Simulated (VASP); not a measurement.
# Lithium: pressure against volume, fitted and tested on a withheld row

System: Lithium, 1 Li in the cell, space group Im-3m. From the study “Lithium: structure and properties in VASP”.

Method: PBEsol; plane waves and PAW (Li_sv) (VASP 6.6.1). Settings shared by all rows: PAW datasets (Li_sv), PAW release PBE 64, 9×9×9 k-mesh, ENCUT 650 eV, ISMEAR 1, SIGMA 0.2 eV. The k-sampling is coarse for a metal, so the Fermi level, pressures and the shape of the cell carry errors. All values are for a static lattice at zero temperature.

Each row is one run; the cell is scaled evenly and the fractional positions agree within 0.0002.

Results; the value marked ? is withheld:

```tsv
volume (Å³/atom)	pressure (GPa)
18.781	0.966
19.181	0.616
19.581	?
19.98	0.001
20.38	-0.267
20.779	-0.518
21.179	-0.746
```

Choose a law, fit it, and give the withheld pressure (volume = 19.581 Å³/atom).

**Law.** The bulk modulus is B = −dP/d ln V, and it changes with volume, so the pressure is fitted as a parabola in u = ln(V/19.98). In symbols, P = c0 + c1 u + c2 u², with pressure in GPa.

**Fit.** Least squares on 6 rows gives c0 = 0.0021351, c1 = -14.1511 and c2 = 22.7304.

```tsv
volume (Å³/atom)	u	computed	fit	computed − fit
18.781	-0.061886	0.966	0.9649	0.0011
19.181	-0.040812	0.616	0.6175	-0.0015
19.98	0	0.001	0.0021	-0.0011
20.38	0.019822	-0.267	-0.2694	0.0024
20.779	0.039211	-0.518	-0.5178	-0.0002
21.179	0.058278	-0.746	-0.7454	-0.0006
```

At V = 19.98, where u = 0, the slope gives B = −dP/d ln V = 14.2 GPa. The fit crosses zero pressure at u = 1.5e-4, V = 19.98 Å³/atom.

**Prediction.** At volume = 19.581 Å³/atom, u = -0.020172, so the law predicts 0.2968 GPa. The computed value is 0.294 GPa, 0.0028 below the prediction (1.0 % of it). The row lies between fitted rows, so this is an interpolation. The miss is 2.1 times the rms residual of the fit, 0.0014.

Run times and hardware (VASP, SCF, PBEsol, Li, 1 atom, k-mesh 9×9×9, cutoff 650 eV): 3 runs, 1.4 to 2 s each, on 2 MPI ranks of AMD EPYC 9R45 (Zen 5), shared host.

[Lines on the potential files, build, host, timing and source positions are cut from VASP's logs without a mark.]

[Logs are printed without paths, hosts, clocks, repeated set-up lines and the standing remarks that a program may print on its own settings, such as how far it seeks lower states.]

[Hosts, paths, dates, database ids (printed as entryN), source tags and the programs' standing remarks are cut or masked in the printed files.]

[A measured line is paired with the nearest computed mode of its activity, which favours agreement.]

[In band tables of VASP the shares of atoms and orbitals are scaled to a sum of 1 inside the atoms' spheres.]
